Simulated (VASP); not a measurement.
# La3In (Pm-3m) in VASP: electric field gradients with PBE

Aim: the electric field gradients of La3In with PBE.

All numbers are computed with VASP 6.6.1; they aren't measurements. Logs are shortened: lines on timing, memory, paths and dates and some standing lists are left out, and cuts for length are marked.

### Step 1. The crystal as given

It takes space group Pm-3m (No. 221, cubic). The conventional cell has a = 5.085 Å, b = 5.085 Å, c = 5.085 Å, α = 90.00°, β = 90.00°, γ = 90.00°. Around La (site symmetry 4/mmm) lie 8 La at 3.60 Å and 4 In at 3.60 Å. Around In (site symmetry m-3m) lie 12 La at 3.60 Å.

### Step 2. Electric field gradients, PBE

INCAR

```
  PREC = Accurate
  ENCUT = 520
  EDIFF = 1E-8
  ISMEAR = -1
  SIGMA = 0.08
  LREAL = F
  LASPH = T
  NELM = 100
  ALGO = Normal
  ISIF = 2
  LWAVE = F
  LCHARG = F
  GGA = PE
  LEFG = T
  NBANDS = 31
```

KPOINTS

```
Automatic mesh
0
Gamma
  7 7 7
```

POSCAR

```
La3In
1.0
    5.0854000000      0.0000000000      0.0000000000
    0.0000000000      5.0854000000      0.0000000000
    0.0000000000      0.0000000000      5.0854000000
La In
3 1
Direct
    0.0000000000      0.5000000000      0.5000000000
    0.5000000000      0.0000000000      0.5000000000
    0.5000000000      0.5000000000      0.0000000000
    0.0000000000      0.0000000000      0.0000000000
```

Potentials or basis: VASP PAW PBE potentials, release 64 (La, In_d).

Command:

```
cat potpaw_PBE.64/La/POTCAR potpaw_PBE.64/In_d/POTCAR > POTCAR
mpirun -np 1 vasp_std > vasp.out
```

OUTCAR:

```text
PREC = Accurate
   ENCUT = 520
   EDIFF = 1E-8
   ISMEAR = -1
   LREAL = F
   LASPH = T
   NELM = 100
   ISIF = 2
   GGA = PE

 ion  position               nearest neighbor table
   1  0.000  0.500  0.500-   2 3.60   3 3.60   4 3.60   3 3.60   4 3.60   2 3.60   4 3.60   4 3.60
                             2 3.60   3 3.60   3 3.60   2 3.60
   2  0.500  0.000  0.500-   1 3.60   3 3.60   4 3.60   3 3.60   4 3.60   1 3.60   3 3.60   3 3.60
                             1 3.60   4 3.60   4 3.60   1 3.60
   3  0.500  0.500  0.000-   1 3.60   2 3.60   4 3.60   1 3.60   2 3.60   2 3.60   4 3.60   2 3.60
                             1 3.60   4 3.60   1 3.60   4 3.60
   4  0.000  0.000  0.000-   1 3.60   2 3.60   3 3.60   1 3.60   2 3.60   1 3.60   3 3.60   1 3.60
                             2 3.60   3 3.60   2 3.60   3 3.60

  LATTYP: Found a simple cubic cell.
 ALAT       =     5.0854000000

  Lattice vectors:

 A1 = (   5.0854000000,   0.0000000000,   0.0000000000)
 A2 = (   0.0000000000,   5.0854000000,   0.0000000000)
 A3 = (   0.0000000000,   0.0000000000,   5.0854000000)

Analysis of symmetry for initial positions (statically):
=====================================================================
 Subroutine PRICEL returns:
 Original cell was already a primitive cell.

 Routine SETGRP: Setting up the symmetry group for a
 simple cubic supercell.

 Subroutine GETGRP returns: Found 48 space group operations
 (whereof 48 operations were pure point group operations)
 out of a pool of 48 trial point group operations.

The static configuration has the point symmetry O_h .

Analysis of symmetry for dynamics (positions and initial velocities):
=====================================================================
 Subroutine PRICEL returns:
 Original cell was already a primitive cell.

 Routine SETGRP: Setting up the symmetry group for a
 simple cubic supercell.

 Subroutine GETGRP returns: Found 48 space group operations
 (whereof 48 operations were pure point group operations)
 out of a pool of 48 trial point group operations.

[... 141 lines left out ...]
  ext. energy  EPLUGINS =         0.00000000
  ---------------------------------------------------
  free energy    TOTEN  =       -18.50451388 eV

  energy without entropy =      -18.39254500  energy(sigma->0) =      -18.44852944

 E-fermi :   8.0956     XC(G=0):  -9.8776

 val. band max:        8.0689275182   @ k =   0.4286   0.4286   0.4286
 cond. band min:       8.1148288444   @ k =   0.4286   0.4286   0.1429
 fundamental gap:      0.0459013262
 Fermi energy:         8.0956273859

 k-point     1 :       0.0000    0.0000    0.0000
  band No.  band energies     occupation
      1     -24.7729      2.00000
      2     -24.4651      2.00000
      3     -24.4651      2.00000
      4      -9.0241      2.00000
      5      -9.0241      2.00000
      6      -9.0241      2.00000
[... 669 lines left out ...]
     30       9.8089      0.00000
     31       9.8916      0.00000

------------------------ aborting loop because EDIFF is reached ----------------------------------------

  FORCE on cell =-STRESS in cart. coord.  units (eV):
  Direction    XX          YY          ZZ          XY          YZ          ZX
  --------------------------------------------------------------------------------------
  -------------------------------------------------------------------------------------
  Total       -0.1090032     -0.1090032     -0.1090032      0.0000000      0.0000000     -0.0000000
  in kB       -1.3279275     -1.3279275     -1.3279275      0.0000000      0.0000000     -0.0000000
  external PRESSURE =      -1.3279275 kB  Pullay stress =       0.0000000 kB

 VOLUME and BASIS-vectors are now :
 -----------------------------------------------------------------------------
  energy-cutoff  :      520.00
  volume of cell :      131.52
      direct lattice vectors                 reciprocal lattice vectors
     5.085400000  0.000000000  0.000000000     0.196641365  0.000000000  0.000000000
     0.000000000  5.085400000  0.000000000     0.000000000  0.196641365  0.000000000
     0.000000000  0.000000000  5.085400000     0.000000000  0.000000000  0.196641365

 POSITION                                       TOTAL-FORCE (eV/Angst)
 -----------------------------------------------------------------------------------
      0.00000      2.54270      2.54270         0.000000      0.000000      0.000000
      2.54270      0.00000      2.54270         0.000000      0.000000      0.000000
      2.54270      2.54270      0.00000         0.000000      0.000000      0.000000
      0.00000      0.00000      0.00000         0.000000      0.000000      0.000000
 -----------------------------------------------------------------------------------
    total drift:                                0.000000     -0.000000     -0.000000

  FREE ENERGIE OF THE ION-ELECTRON SYSTEM (eV)
  ---------------------------------------------------
  free  energy   TOTEN  =       -18.5045138752 eV

  energy  without entropy=      -18.3925449967  energy(sigma->0) =      -18.44852944

 Electric field gradients (V/A^2)
---------------------------------------------------------------------
 ion       V_xx      V_yy      V_zz      V_xy      V_xz      V_yz
---------------------------------------------------------------------
   1     132.993   -66.496   -66.496     0.000     0.000     0.000
   2     -66.496   132.993   -66.496    -0.000     0.000    -0.000
   3     -66.496   -66.496   132.993    -0.000     0.000     0.000
   4       0.000     0.000    -0.000     0.000    -0.000    -0.000
---------------------------------------------------------------------

 Electric field gradients after diagonalization (V/A^2)
 (convention: |V_zz| > |V_xx| > |V_yy|)
----------------------------------------------------------------------
 ion       V_xx      V_yy      V_zz     asymmetry (V_yy - V_xx)/ V_zz
----------------------------------------------------------------------
   1     -66.496   -66.496   132.993       0.000
   2     -66.496   -66.496   132.993       0.000
   3     -66.496   -66.496   132.993       0.000
   4       0.000     0.000    -0.000       0.541
----------------------------------------------------------------------

           NMR quadrupolar parameters

 Cq : quadrupolar parameter    Cq=e*Q*V_zz/h
 eta: asymmetry parameters     (V_yy - V_xx)/ V_zz
 Q  : nuclear electric quadrupole moment in mb (millibarn)
----------------------------------------------------------------------
 ion       Cq(MHz)       eta       Q (mb)
----------------------------------------------------------------------
   1       0.322       0.000       1.000
   2       0.322       0.000       1.000
   3       0.322       0.000       1.000
   4      -0.000       0.541       1.000
----------------------------------------------------------------------
```

OSZICAR:

```text
N       E                     dE             d eps       ncg     rms          rms(c)
DAV:   1     0.574648929096E+03    0.57465E+03   -0.16362E+04  1240   0.209E+03
DAV:   2     0.116098933567E+03   -0.45855E+03   -0.44517E+03  1784   0.427E+02
DAV:   3    -0.556409579574E+00   -0.11666E+03   -0.11394E+03  1792   0.257E+02
DAV:   4    -0.164015683597E+02   -0.15845E+02   -0.15156E+02  2336   0.915E+01
DAV:   5    -0.183464076826E+02   -0.19448E+01   -0.18912E+01  2424   0.329E+01    0.611E+00
DAV:   6    -0.184459673339E+02   -0.99560E-01   -0.37531E+00  2176   0.144E+01    0.276E+00
DAV:   7    -0.184945776546E+02   -0.48610E-01   -0.61260E-01  2456   0.682E+00    0.111E+00
DAV:   8    -0.185025095683E+02   -0.79319E-02   -0.98027E-02  2392   0.224E+00    0.176E-01
DAV:   9    -0.185041106955E+02   -0.16011E-02   -0.16278E-02  2480   0.988E-01    0.822E-02
DAV:  10    -0.185044295675E+02   -0.31887E-03   -0.31821E-03  2408   0.403E-01    0.271E-02
DAV:  11    -0.185044950499E+02   -0.65482E-04   -0.64032E-04  2464   0.187E-01    0.999E-03
DAV:  12    -0.185045088125E+02   -0.13763E-04   -0.14213E-04  2456   0.689E-02    0.546E-03
DAV:  13    -0.185045121401E+02   -0.33276E-05   -0.31468E-05  2472   0.353E-02    0.533E-03
DAV:  14    -0.185045131176E+02   -0.97753E-06   -0.73258E-06  2440   0.147E-02    0.448E-03
DAV:  15    -0.185045157077E+02   -0.25901E-05   -0.51889E-06  1920   0.215E-02    0.811E-03
DAV:  16    -0.185045137552E+02    0.19525E-05   -0.26875E-06  2064   0.137E-02    0.128E-03
DAV:  17    -0.185045138727E+02   -0.11753E-06   -0.20635E-07  1832   0.362E-03    0.656E-04
DAV:  18    -0.185045138752E+02   -0.25339E-08   -0.33631E-08  1616   0.136E-03
   1 F= -.18504514E+02 E0= -.18448529E+02  d E =-.111969E+00
```

It took 1.9 min on 1 thread of Intel Xeon Platinum 8488C (Sapphire Rapids), shared host; peak memory 0.29 GiB.

Results:

```
Free energy            : -18.5045 eV
Pressure               : -0.1 GPa
Band gap on the k mesh : none (metal or under the smearing width)
```

Electric field gradients, principal values (V/Å²):
| atom | Vxx | Vyy | Vzz |
| --- | --- | --- | --- |
| 1 La | -66.496 | -66.496 | 132.993 |
| 2 La | -66.496 | -66.496 | 132.993 |
| 3 La | -66.496 | -66.496 | 132.993 |
| 4 In | 0.000 | 0.000 | 0.000 |
